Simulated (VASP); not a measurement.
# TiRh (P4/mmm) in VASP: single point with r2SCAN

Aim: the single point of TiRh with r2SCAN.

Program: VASP 6.6.1. These are calculated values, not measurements. Logs are shortened: lines on timing, memory, paths and dates and some standing lists are left out, and cuts for length are marked.

## (1) The cell of the first run

It takes space group P4/mmm (No. 123, tetragonal). Conventional cell: a = 2.867 Å, b = 2.867 Å, c = 3.192 Å, α = 90.00°, β = 90.00°, γ = 90.00°. Within 3.4 Å of Ti (site symmetry 4/mmm) lie 8 Rh at 2.58 Å and 6 Ti at 2.87 to 3.19 Å. Within 3.4 Å of Rh (site symmetry 4/mmm) lie 8 Ti at 2.58 Å and 6 Rh at 2.87 to 3.19 Å.

## (2) Single point, r2SCAN

Contents of POSCAR:

```
TiRh
1.0
    2.8667745143      0.0000000000      0.0000000000
    0.0000000000      2.8667745143      0.0000000000
    0.0000000000      0.0000000000      3.1916895314
Ti Rh
1 1
Direct
    0.5000000000      0.5000000000      0.5000000000
    0.0000000000      0.0000000000      0.0000000000
```

Contents of INCAR.step1:

```
SYSTEM = TiRh
ALGO = Normal
EDIFF = 1E-5
ENCUT = 680
GGA = PE
GGA_COMPAT = .False.
ISMEAR = -1
LASPH = .True.
LCHARG = .False.
LREAL = .False.
LWAVE = .True.
NBANDS = 22
NELM = 120
PREC = Accurate
SIGMA = 0.05
```

Contents of INCAR.step2:

```
SYSTEM = TiRh
ALGO = Normal
EDIFF = 1E-6
ENCUT = 680
GGA_COMPAT = .False.
ISIF = 2
ISMEAR = -1
ISTART = 1
LASPH = .True.
LCHARG = .True.
LELF = .True.
LMIXTAU = .True.
LREAL = .False.
LVHAR = .True.
LWAVE = .False.
METAGGA = R2SCAN
NBANDS = 22
NELM = 120
PREC = Accurate
SIGMA = 0.05
```

Contents of KPOINTS:

```
k-points
0
Gamma
  7 7 6
  0 0 0
```

Potentials or basis: VASP PAW PBE potentials, release 64 (Ti_sv, Rh_sv_GW).

On the command line:

```bash
> cat potpaw_PBE.64/Ti_sv/POTCAR potpaw_PBE.64/Rh_sv_GW/POTCAR > POTCAR
> cp INCAR.step1 INCAR
> mpirun -np 1 vasp_std > vasp.out
> cp INCAR.step2 INCAR
> mpirun -np 1 vasp_std > vasp.out
```

OUTCAR:

```text
SYSTEM = TiRh
   EDIFF = 1E-6
   ENCUT = 680
   ISIF = 2
   ISMEAR = -1
   ISTART = 1
   LASPH = .True.
   LREAL = .False.
   METAGGA = R2SCAN
   NELM = 120
   PREC = Accurate

 ion  position               nearest neighbor table
   1  0.500  0.500  0.500-   2 2.58   2 2.58   2 2.58   2 2.58   2 2.58   2 2.58   2 2.58   2 2.58

   2  0.000  0.000  0.000-   1 2.58   1 2.58   1 2.58   1 2.58   1 2.58   1 2.58   1 2.58   1 2.58

  LATTYP: Found a simple tetragonal cell.
 ALAT       =     2.8667745143
 C/A-ratio  =     1.1133381839

  Lattice vectors:

 A1 = (   2.8667745143,   0.0000000000,   0.0000000000)
 A2 = (   0.0000000000,   2.8667745143,   0.0000000000)
 A3 = (   0.0000000000,   0.0000000000,   3.1916895314)

Analysis of symmetry for initial positions (statically):
=====================================================================
 Subroutine PRICEL returns:
 Original cell was already a primitive cell.

 Routine SETGRP: Setting up the symmetry group for a
 simple tetragonal supercell.

 Subroutine GETGRP returns: Found 16 space group operations
 (whereof 16 operations were pure point group operations)
 out of a pool of 16 trial point group operations.

The static configuration has the point symmetry D_4h.

Analysis of symmetry for dynamics (positions and initial velocities):
=====================================================================
 Subroutine PRICEL returns:
 Original cell was already a primitive cell.

 Routine SETGRP: Setting up the symmetry group for a
 simple tetragonal supercell.

 Subroutine GETGRP returns: Found 16 space group operations
 (whereof 16 operations were pure point group operations)
 out of a pool of 16 trial point group operations.

The dynamic configuration has the point symmetry D_4h.

 Subroutine INISYM returns: Found 16 space group operations
 (whereof 16 operations are pure point group operations),
 and found     1 'primitive' translations

----------------------------------------------------------------------------------------

                                     Primitive cell

  volume of cell :      26.2306

  direct lattice vectors                    reciprocal lattice vectors
     2.866774514  0.000000000  0.000000000     0.348824086  0.000000000  0.000000000
     0.000000000  2.866774514  0.000000000     0.000000000  0.348824086  0.000000000
     0.000000000  0.000000000  3.191689531     0.000000000  0.000000000  0.313313682

  length of vectors
     2.866774514  2.866774514  3.191689531     0.348824086  0.348824086  0.313313682

  position of ions in fractional coordinates (direct lattice)
     0.500000000  0.500000000  0.500000000
     0.000000000  0.000000000  0.000000000

[... 76 lines left out ...]
   EDIFF  = 0.1E-05   stopping-criterion for ELM
   LREAL  =      F    real-space projection
   EDIFFG = 0.1E-04   stopping-criterion for IOM
   NSW    =      0    number of steps for IOM
   IBRION =     -1    ionic relax: 0-MD 1-quasi-New 2-CG
   NFREE  =      0    steps in history (QN), initial steepest desc. (CG)
   ISIF   =      2    stress and relaxation
   ISYM   =      2    0-nonsym 1-usesym 2-fastsym
   POTIM  = 0.5000    time-step for ionic-motion
   TEBEG  =    0.0;   TEEND  =   0.0 temperature during run
   PSTRESS=    0.0 pullay stress
   NELECT =      29.0000    total number of electrons
   NUPDOWN=      -1.0000    fix difference up-down
   EMIN   =  10.00;   EMAX   =-10.00  energy-range for DOS
   EFERMI =   0.00;   METHOD = LEGACY
   ISMEAR =    -1;   SIGMA  =   0.05  broadening in eV -4-tet -1-fermi 0-gaus
   EFERMI_NEDOS =   21; number of points for ismear=-14 and -15
   IALGO  =     38    algorithm
   IMIX   =      4    mixing-type and parameters
     AMIX     =   0.40;   BMIX     =  1.00
     AMIX_MAG =   1.60;   BMIX_MAG =  1.00
  volume/ion in A,a.u.               =      13.12        88.51
  Fermi-wavevector in a.u.,A,eV,Ry     =   1.692797  3.198923 38.988342  2.865562
  Thomas-Fermi vector in A             =   2.774319
   LORBIT       =      0    0 simple, 1 ext, 2 COOP (PROOUT), +10 PAW based schemes
   METAGGA = R2SCAN    functional components
   LHFCALC =     F    Hartree Fock is set to
   AEXX    =    0.0000 exact exchange contribution
   IVDW    =     0    specifies the selected vdW correction
   LEPSILON=     F    determine dielectric tensor
   LRPA    =     F    only Hartree local field effects (RPA)
 non-spin polarized calculation
  energy-cutoff  :      680.00
  volume of cell :       26.23
 maximum number of plane-waves:      1071
   NGX = 13   NGY = 13   NGZ = 13

 number of electron      29.0000009 magnetization

 Free energy of the ion-electron system (eV)
  ---------------------------------------------------
  ext. energy  EPLUGINS =         0.00000000
  ---------------------------------------------------
  free energy    TOTEN  =       -37.54563155 eV

  energy without entropy =      -37.52525083  energy(sigma->0) =      -37.53544119

 E-fermi :  12.3096     XC(G=0): -14.8298

 val. band max:       12.3062934112   @ k =   0.2857   0.0000   0.1667
 cond. band min:      12.3307763750   @ k =   0.4286   0.1429   0.1667
 fundamental gap:      0.0244829638
 Fermi energy:        12.3096072654

 k-point     1 :       0.0000    0.0000    0.0000
  band No.  band energies     occupation
      1     -69.3406      2.00000
      2     -47.4432      2.00000
      3     -36.4399      2.00000
      4     -36.3529      2.00000
      5     -36.3529      2.00000
      6     -22.5929      2.00000
[... 589 lines left out ...]
     21      22.7032      0.00000
     22      24.8316      0.00000

 [... further k-points ...]

------------------------ aborting loop because EDIFF is reached ----------------------------------------

  FORCE on cell =-STRESS in cart. coord.  units (eV):
  Direction    XX          YY          ZZ          XY          YZ          ZX
  --------------------------------------------------------------------------------------
  -------------------------------------------------------------------------------------
  Total        5.0480462      5.0480462      5.0742527      0.0000000      0.0000000     -0.0000000
  in kB      308.3373911    308.3373911    309.9380959      0.0000000      0.0000000     -0.0000000
  external PRESSURE =     308.8709594 kB  Pullay stress =       0.0000000 kB

 VOLUME and BASIS-vectors are now :
 -----------------------------------------------------------------------------
  energy-cutoff  :      680.00
  volume of cell :       26.23
      direct lattice vectors                 reciprocal lattice vectors
     2.866774514  0.000000000  0.000000000     0.348824086  0.000000000  0.000000000
     0.000000000  2.866774514  0.000000000     0.000000000  0.348824086  0.000000000
     0.000000000  0.000000000  3.191689531     0.000000000  0.000000000  0.313313682

 POSITION                                       TOTAL-FORCE (eV/Angst)
 -----------------------------------------------------------------------------------
      1.43339      1.43339      1.59584         0.000000      0.000000      0.000000
      0.00000      0.00000      0.00000         0.000000      0.000000      0.000000
 -----------------------------------------------------------------------------------
    total drift:                                0.000000      0.000000     -0.000000

  FREE ENERGIE OF THE ION-ELECTRON SYSTEM (eV)
  ---------------------------------------------------
  free  energy   TOTEN  =       -37.5456315502 eV

  energy  without entropy=      -37.5252508332  energy(sigma->0) =      -37.53544119
```

OUTCAR.step1:

```text
SYSTEM = TiRh
   EDIFF = 1E-5
   ENCUT = 680
   GGA = PE
   ISMEAR = -1
   LASPH = .True.
   LREAL = .False.
[... 821 lines left out ...]
      1.43339      1.43339      1.59584         0.000000      0.000000      0.000000
      0.00000      0.00000      0.00000         0.000000      0.000000      0.000000
 -----------------------------------------------------------------------------------
    total drift:                                0.000000      0.000000     -0.000000

  FREE ENERGIE OF THE ION-ELECTRON SYSTEM (eV)
  ---------------------------------------------------
  free  energy   TOTEN  =       -15.3820105996 eV

  energy  without entropy=      -15.3610615752  energy(sigma->0) =      -15.37153609
```

It took 2.8 min on 1 thread of Intel Xeon Platinum 8259CL at 2.50GHz (Skylake/Cascade Lake), shared host; peak memory 0.19 GiB.

Results:

* Free energy: -37.5456 eV
* Pressure: 30.9 GPa
* Band gap on the k mesh: zero (an odd number of electrons rules out a gap without spin polarisation)

Levels at points of the mesh, in eV from the Fermi level:
```
           k point  band 13  band 14  band 15  band 16  band 17  band 18
(0.00, 0.00, 0.00)    -3.12    -2.32     0.38     1.48     3.09     3.16
(0.00, 0.00, 0.50)    -2.93    -1.82    -1.73    -0.41     0.82     0.82
```

Caveat: the cell stands under pressure; the PAW data sets were made with another functional, which shifts forces and pressure a little.

The gap in the log of VASP goes by the Fermi energy; the results here count the filled bands.